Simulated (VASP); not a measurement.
# La3Pb (Pm-3m) in VASP: single point with PBEsol+D3(BJ)

Aim: the single point of La3Pb with PBEsol+D3(BJ).

All numbers are computed with VASP 6.6.1; they aren't measurements. Logs are shortened: lines on timing, memory, paths and dates and some standing lists are left out, and cuts for length are marked.

### Step 1. The cell of the first run

The structure is cubic, space group Pm-3m (No. 221). The conventional cell has a = 5.073 Å, b = 5.073 Å, c = 5.073 Å, α = 90.00°, β = 90.00°, γ = 90.00°. La (site symmetry 4/mmm) has 8 La at 3.59 Å and 4 Pb at 3.59 Å within 4.7 Å. Pb (site symmetry m-3m) has 12 La at 3.59 Å within 4.7 Å.

### Step 2. Single point, PBEsol+D3(BJ)

Contents of INCAR:

```
SYSTEM = La3Pb
PREC = Accurate
ENCUT = 500
EDIFF = 1E-6
ISMEAR = -1
SIGMA = 0.1
LREAL = .False.
LASPH = .True.
NELM = 200
ALGO = Normal
ISIF = 2
LWAVE = .False.
LCHARG = .False.
GGA = PS
IVDW = 12
NBANDS = 32
GGA_COMPAT = .False.
LMAXMIX = 6
```

Contents of KPOINTS:

```
regular mesh
0
Gamma
  6 6 6
  0 0 0
```

Contents of POSCAR:

```
La3Pb
1.0
    5.0733231500      0.0000000000      0.0000000000
    0.0000000000      5.0733231500      0.0000000000
    0.0000000000      0.0000000000      5.0733231500
La Pb
3 1
Direct
    0.5000000000      0.5000000000      0.0000000000
    0.5000000000      0.0000000000      0.5000000000
    0.0000000000      0.5000000000      0.5000000000
    0.0000000000      0.0000000000      0.0000000000
```

Potentials or basis: VASP PAW PBE potentials, release 64 (La, Pb_d).

Run with:

```console
$ cat potpaw_PBE.64/La/POTCAR potpaw_PBE.64/Pb_d/POTCAR > POTCAR
$ mpirun -np 1 vasp_std > vasp.out
```

OUTCAR:

```text
SYSTEM = La3Pb
   PREC = Accurate
   ENCUT = 500
   EDIFF = 1E-6
   ISMEAR = -1
   LREAL = .False.
   LASPH = .True.
   NELM = 200
   ISIF = 2
   GGA = PS
   IVDW = 12
 IVDW          = 12

 ion  position               nearest neighbor table
   1  0.500  0.500  0.000-   2 3.59   3 3.59   4 3.59   2 3.59   3 3.59   2 3.59   4 3.59   2 3.59
                             3 3.59   4 3.59   3 3.59   4 3.59
   2  0.500  0.000  0.500-   1 3.59   3 3.59   4 3.59   1 3.59   4 3.59   1 3.59   3 3.59   1 3.59
                             3 3.59   4 3.59   4 3.59   3 3.59
   3  0.000  0.500  0.500-   1 3.59   2 3.59   4 3.59   1 3.59   4 3.59   2 3.59   4 3.59   4 3.59
                             1 3.59   2 3.59   1 3.59   2 3.59
   4  0.000  0.000  0.000-   1 3.59   2 3.59   3 3.59   2 3.59   3 3.59   1 3.59   3 3.59   3 3.59
                             1 3.59   2 3.59   2 3.59   1 3.59

  LATTYP: Found a simple cubic cell.
 ALAT       =     5.0733231500

  Lattice vectors:

 A1 = (   5.0733231500,   0.0000000000,   0.0000000000)
 A2 = (   0.0000000000,   5.0733231500,   0.0000000000)
 A3 = (   0.0000000000,   0.0000000000,   5.0733231500)

Analysis of symmetry for initial positions (statically):
=====================================================================
 Subroutine PRICEL returns:
 Original cell was already a primitive cell.

 Routine SETGRP: Setting up the symmetry group for a
 simple cubic supercell.

 Subroutine GETGRP returns: Found 48 space group operations
 (whereof 48 operations were pure point group operations)
 out of a pool of 48 trial point group operations.

The static configuration has the point symmetry O_h .

Analysis of symmetry for dynamics (positions and initial velocities):
=====================================================================
 Subroutine PRICEL returns:
 Original cell was already a primitive cell.

 Routine SETGRP: Setting up the symmetry group for a
 simple cubic supercell.

 Subroutine GETGRP returns: Found 48 space group operations
 (whereof 48 operations were pure point group operations)
 out of a pool of 48 trial point group operations.

The dynamic configuration has the point symmetry O_h .

 Subroutine INISYM returns: Found 48 space group operations
 (whereof 48 operations are pure point group operations),
 and found     1 'primitive' translations

----------------------------------------------------------------------------------------

                                     Primitive cell

  volume of cell :     130.5803

  direct lattice vectors                    reciprocal lattice vectors
     5.073323150  0.000000000  0.000000000     0.197109463  0.000000000  0.000000000
     0.000000000  5.073323150  0.000000000     0.000000000  0.197109463  0.000000000
     0.000000000  0.000000000  5.073323150     0.000000000  0.000000000  0.197109463

  length of vectors
     5.073323150  5.073323150  5.073323150     0.197109463  0.197109463  0.197109463

  position of ions in fractional coordinates (direct lattice)
     0.500000000  0.500000000  0.000000000
     0.500000000  0.000000000  0.500000000
     0.000000000  0.500000000  0.500000000
     0.000000000  0.000000000  0.000000000

  ion indices of the primitive-cell ions
   primitive index   ion index
                 1           1
                 2           2
                 3           3
                 4           4

----------------------------------------------------------------------------------------

 KPOINTS: regular mesh

Automatic generation of k-mesh.
 Grid dimensions read from file:
 generate k-points for:    6    6    6

 Generating k-lattice:

  Cartesian coordinates                     Fractional coordinates (reciprocal lattice)
     0.032851577  0.000000000  0.000000000     0.166666667  0.000000000  0.000000000
     0.000000000  0.032851577  0.000000000     0.000000000  0.166666667  0.000000000
     0.000000000  0.000000000  0.032851577     0.000000000  0.000000000  0.166666667

  Length of vectors
     0.032851577  0.032851577  0.032851577

  Shift w.r.t. Gamma in fractional coordinates (k-lattice)
     0.000000000  0.000000000  0.000000000

 Subroutine IBZKPT returns following result:
 ===========================================

 Found     20 irreducible k-points:

 Following reciprocal coordinates:
            Coordinates               Weight
  0.000000  0.000000  0.000000      1.000000
  0.166667  0.000000  0.000000      6.000000
  0.333333  0.000000  0.000000      6.000000
  0.500000  0.000000  0.000000      3.000000
  0.166667  0.166667  0.000000     12.000000
  0.333333  0.166667  0.000000     24.000000
[... 12 lines left out ...]
  0.500000  0.500000  0.333333      6.000000
  0.500000  0.500000  0.500000      1.000000
   k-points           NKPTS =     20   k-points in BZ     NKDIM =     20   number of bands    NBANDS=     32
   number of dos      NEDOS =    301   number of ions     NIONS =      4
   total plane-waves  NPLWV =  64000
   dimension x,y,z NGX =    40 NGY =   40 NGZ =   40
   dimension x,y,z NGXF=    80 NGYF=   80 NGZF=   80
   ions per type =               3   1
   NGX,Y,Z   is equivalent  to a cutoff of  13.11, 13.11, 13.11 a.u.
   NGXF,Y,Z  is equivalent  to a cutoff of  26.21, 26.21, 26.21 a.u.
 SYSTEM =  La3Pb
   PREC   = accura    normal or accurate (medium, high low for compatibility)
   ISTART =      0    job   : 0-new  1-cont  2-samecut
   ICHARG =      2    charge: 1-file 2-atom 10-const
   ISPIN  =      1    spin polarized calculation?
   LNONCOLLINEAR =      F non collinear calculations
   LSORBIT =      F    spin-orbit coupling
   LASPH  =      T    aspherical Exc in radial PAW
   ENCUT  =  500.0 eV  36.75 Ry    6.06 a.u.   9.25  9.25  9.25*2*pi/ulx,y,z
   NELM   =    200;   NELMIN=  2; NELMDL= -5     # of ELM steps
   EDIFF  = 0.1E-05   stopping-criterion for ELM
   LREAL  =      F    real-space projection
   EDIFFG = 0.1E-04   stopping-criterion for IOM
   NSW    =      0    number of steps for IOM
   IBRION =     -1    ionic relax: 0-MD 1-quasi-New 2-CG
   NFREE  =      0    steps in history (QN), initial steepest desc. (CG)
   ISIF   =      2    stress and relaxation
   ISYM   =      2    0-nonsym 1-usesym 2-fastsym
   POTIM  = 0.5000    time-step for ionic-motion
   TEBEG  =    0.0;   TEEND  =   0.0 temperature during run
   PSTRESS=    0.0 pullay stress
   NELECT =      47.0000    total number of electrons
   NUPDOWN=      -1.0000    fix difference up-down
   EMIN   =  10.00;   EMAX   =-10.00  energy-range for DOS
   EFERMI =   0.00;   METHOD = LEGACY
   ISMEAR =    -1;   SIGMA  =   0.10  broadening in eV -4-tet -1-fermi 0-gaus
   EFERMI_NEDOS =   21; number of points for ismear=-14 and -15
   IALGO  =     38    algorithm
   IMIX   =      4    mixing-type and parameters
     AMIX     =   0.40;   BMIX     =  1.00
     AMIX_MAG =   1.60;   BMIX_MAG =  1.00
  volume/ion in A,a.u.               =      32.65       220.30
  Fermi-wavevector in a.u.,A,eV,Ry     =   1.164524  2.200630 18.451065  1.356115
  Thomas-Fermi vector in A             =   2.301060
   LORBIT       =      0    0 simple, 1 ext, 2 COOP (PROOUT), +10 PAW based schemes
   GGA     = PS    functional components
   LHFCALC =     F    Hartree Fock is set to
   AEXX    =    0.0000 exact exchange contribution
   IVDW    =    12    specifies the selected vdW correction
   LEPSILON=     F    determine dielectric tensor
   LRPA    =     F    only Hartree local field effects (RPA)
 non-spin polarized calculation
  energy-cutoff  :      500.00
  volume of cell :      130.58
 maximum number of plane-waves:      3362
 NGX is ok and might be reduce to    40
   NGX = 19   NGY = 19   NGZ = 19

 number of electron      47.0000000 magnetization

 Free energy of the ion-electron system (eV)
  ---------------------------------------------------
  ext. energy  EPLUGINS =         0.00000000
  ---------------------------------------------------
  free energy    TOTEN  =       -21.76274116 eV

  energy without entropy =      -21.59570726  energy(sigma->0) =      -21.67922421

 E-fermi :   8.3670     XC(G=0): -10.1670

 val. band max:        8.3478479070   @ k =   0.1667   0.0000   0.0000
 cond. band min:       8.3918482060   @ k =   0.5000   0.3333   0.0000
 fundamental gap:      0.0440002990
 Fermi energy:         8.3669559223

 k-point     1 :       0.0000    0.0000    0.0000
  band No.  band energies     occupation
      1     -24.4838      2.00000
      2     -24.1639      2.00000
      3     -24.1639      2.00000
      4      -8.7244      2.00000
      5      -8.7244      2.00000
      6      -8.7244      2.00000
[... 24 lines left out ...]
     31      10.2751      0.00000
     32      10.2896      0.00000

 k-point     2 :       0.1667    0.0000    0.0000
  band No.  band energies     occupation
      1     -24.4653      2.00000
      2     -24.1832      2.00000
      3     -24.1635      2.00000
      4      -8.6879      2.00000
      5      -8.6879      2.00000
      6      -8.6593      2.00000
[... 24 lines left out ...]
     31      10.2661      0.00000
     32      10.3055      0.00000

 k-point     3 :       0.3333    0.0000    0.0000
  band No.  band energies     occupation
      1     -24.4173      2.00000
      2     -24.2328      2.00000
      3     -24.1628      2.00000
      4      -8.6062      2.00000
      5      -8.6062      2.00000
      6      -8.4723      2.00000
[... 24 lines left out ...]
     31      10.1621      0.00000
     32      10.2030      0.00000

 k-point     4 :       0.5000    0.0000    0.0000
  band No.  band energies     occupation
      1     -24.3785      2.00000
      2     -24.2724      2.00000
      3     -24.1625      2.00000
      4      -8.5596      2.00000
      5      -8.5596      2.00000
      6      -8.2567      2.00000
[... 514 lines left out ...]
     31      10.2134      0.00000
     32      10.2303      0.00000

 k-point    19 :       0.5000    0.5000    0.3333
  band No.  band energies     occupation
      1     -24.2690      2.00000
      2     -24.2688      2.00000
      3     -24.2688      2.00000
      4      -9.0695      2.00000
      5      -8.6670      2.00000
      6      -8.5823      2.00000
[... 24 lines left out ...]
     31      10.1401      0.00000
     32      10.2088      0.00000

 k-point    20 :       0.5000    0.5000    0.5000
  band No.  band energies     occupation
      1     -24.2683      2.00000
      2     -24.2683      2.00000
      3     -24.2683      2.00000
      4      -9.1593      2.00000
      5      -8.6483      2.00000
      6      -8.6483      2.00000
[... 24 lines left out ...]
     31       9.9325      0.00000
     32      10.2231      0.00000

------------------------ aborting loop because EDIFF is reached ----------------------------------------

 Edisp (eV)   -2.11448

 E8    (eV) :    -1.6236

  FORCE on cell =-STRESS in cart. coord.  units (eV):
  Direction    XX          YY          ZZ          XY          YZ          ZX
  --------------------------------------------------------------------------------------
  -------------------------------------------------------------------------------------
  Total      -3.93029    -3.93029    -3.93029     0.00000     0.00000    -0.00000
  in kB     -48.22342   -48.22342   -48.22342     0.00000     0.00000    -0.00000
  external pressure =      -48.22 kB  Pullay stress =        0.00 kB

 VOLUME and BASIS-vectors are now :
 -----------------------------------------------------------------------------
  energy-cutoff  :      500.00
  volume of cell :      130.58
      direct lattice vectors                 reciprocal lattice vectors
     5.073323150  0.000000000  0.000000000     0.197109463  0.000000000  0.000000000
     0.000000000  5.073323150  0.000000000     0.000000000  0.197109463  0.000000000
     0.000000000  0.000000000  5.073323150     0.000000000  0.000000000  0.197109463

 POSITION                                       TOTAL-FORCE (eV/Angst)
 -----------------------------------------------------------------------------------
      2.53666      2.53666      0.00000         0.000000      0.000000      0.000000
      2.53666      0.00000      2.53666         0.000000      0.000000      0.000000
      0.00000      2.53666      2.53666         0.000000      0.000000      0.000000
      0.00000      0.00000      0.00000         0.000000      0.000000      0.000000
 -----------------------------------------------------------------------------------
    total drift:                                0.000000     -0.000000     -0.000000

  FREE ENERGIE OF THE ION-ELECTRON SYSTEM (eV)
  ---------------------------------------------------
  free  energy   TOTEN  =       -23.8772182303 eV

  energy  without entropy=      -23.7101843340  energy(sigma->0) =      -23.79370128
```

Wall time 3.3 min (1 thread of Intel Xeon (Emerald Rapids), shared host); peak memory 0.3 GiB.

What came out:

| Item | Value |
| --- | --- |
| Free energy | -23.8772 eV |
| Pressure | -4.8 GPa |
| Band gap on the k mesh | zero (an odd number of electrons rules out a gap without spin polarisation) |
| Dispersion energy per atom | -0.529 eV |

Levels at points of the mesh, in eV from the Fermi level:
```tsv
k point	band 22	band 23	band 24	band 25	band 26	band 27
(0.00, 0.00, 0.00)	-0.93	-0.93	-0.93	0.05	0.05	0.05
(0.50, 0.00, 0.00)	-1.20	-0.62	0.46	0.99	1.14	1.18
(0.50, 0.50, 0.00)	-0.12	-0.12	0.28	0.58	1.03	1.03
(0.50, 0.50, 0.50)	-0.53	-0.53	-0.53	1.29	1.29	1.29
```

Caveat: three body term missing; the cell stands under tension; the PAW data sets were made with another functional, which shifts forces and pressure a little; spin-orbit coupling is left out, which moves the levels of the heavy elements.

The gap in the log of VASP goes by the Fermi energy; the results here count the filled bands.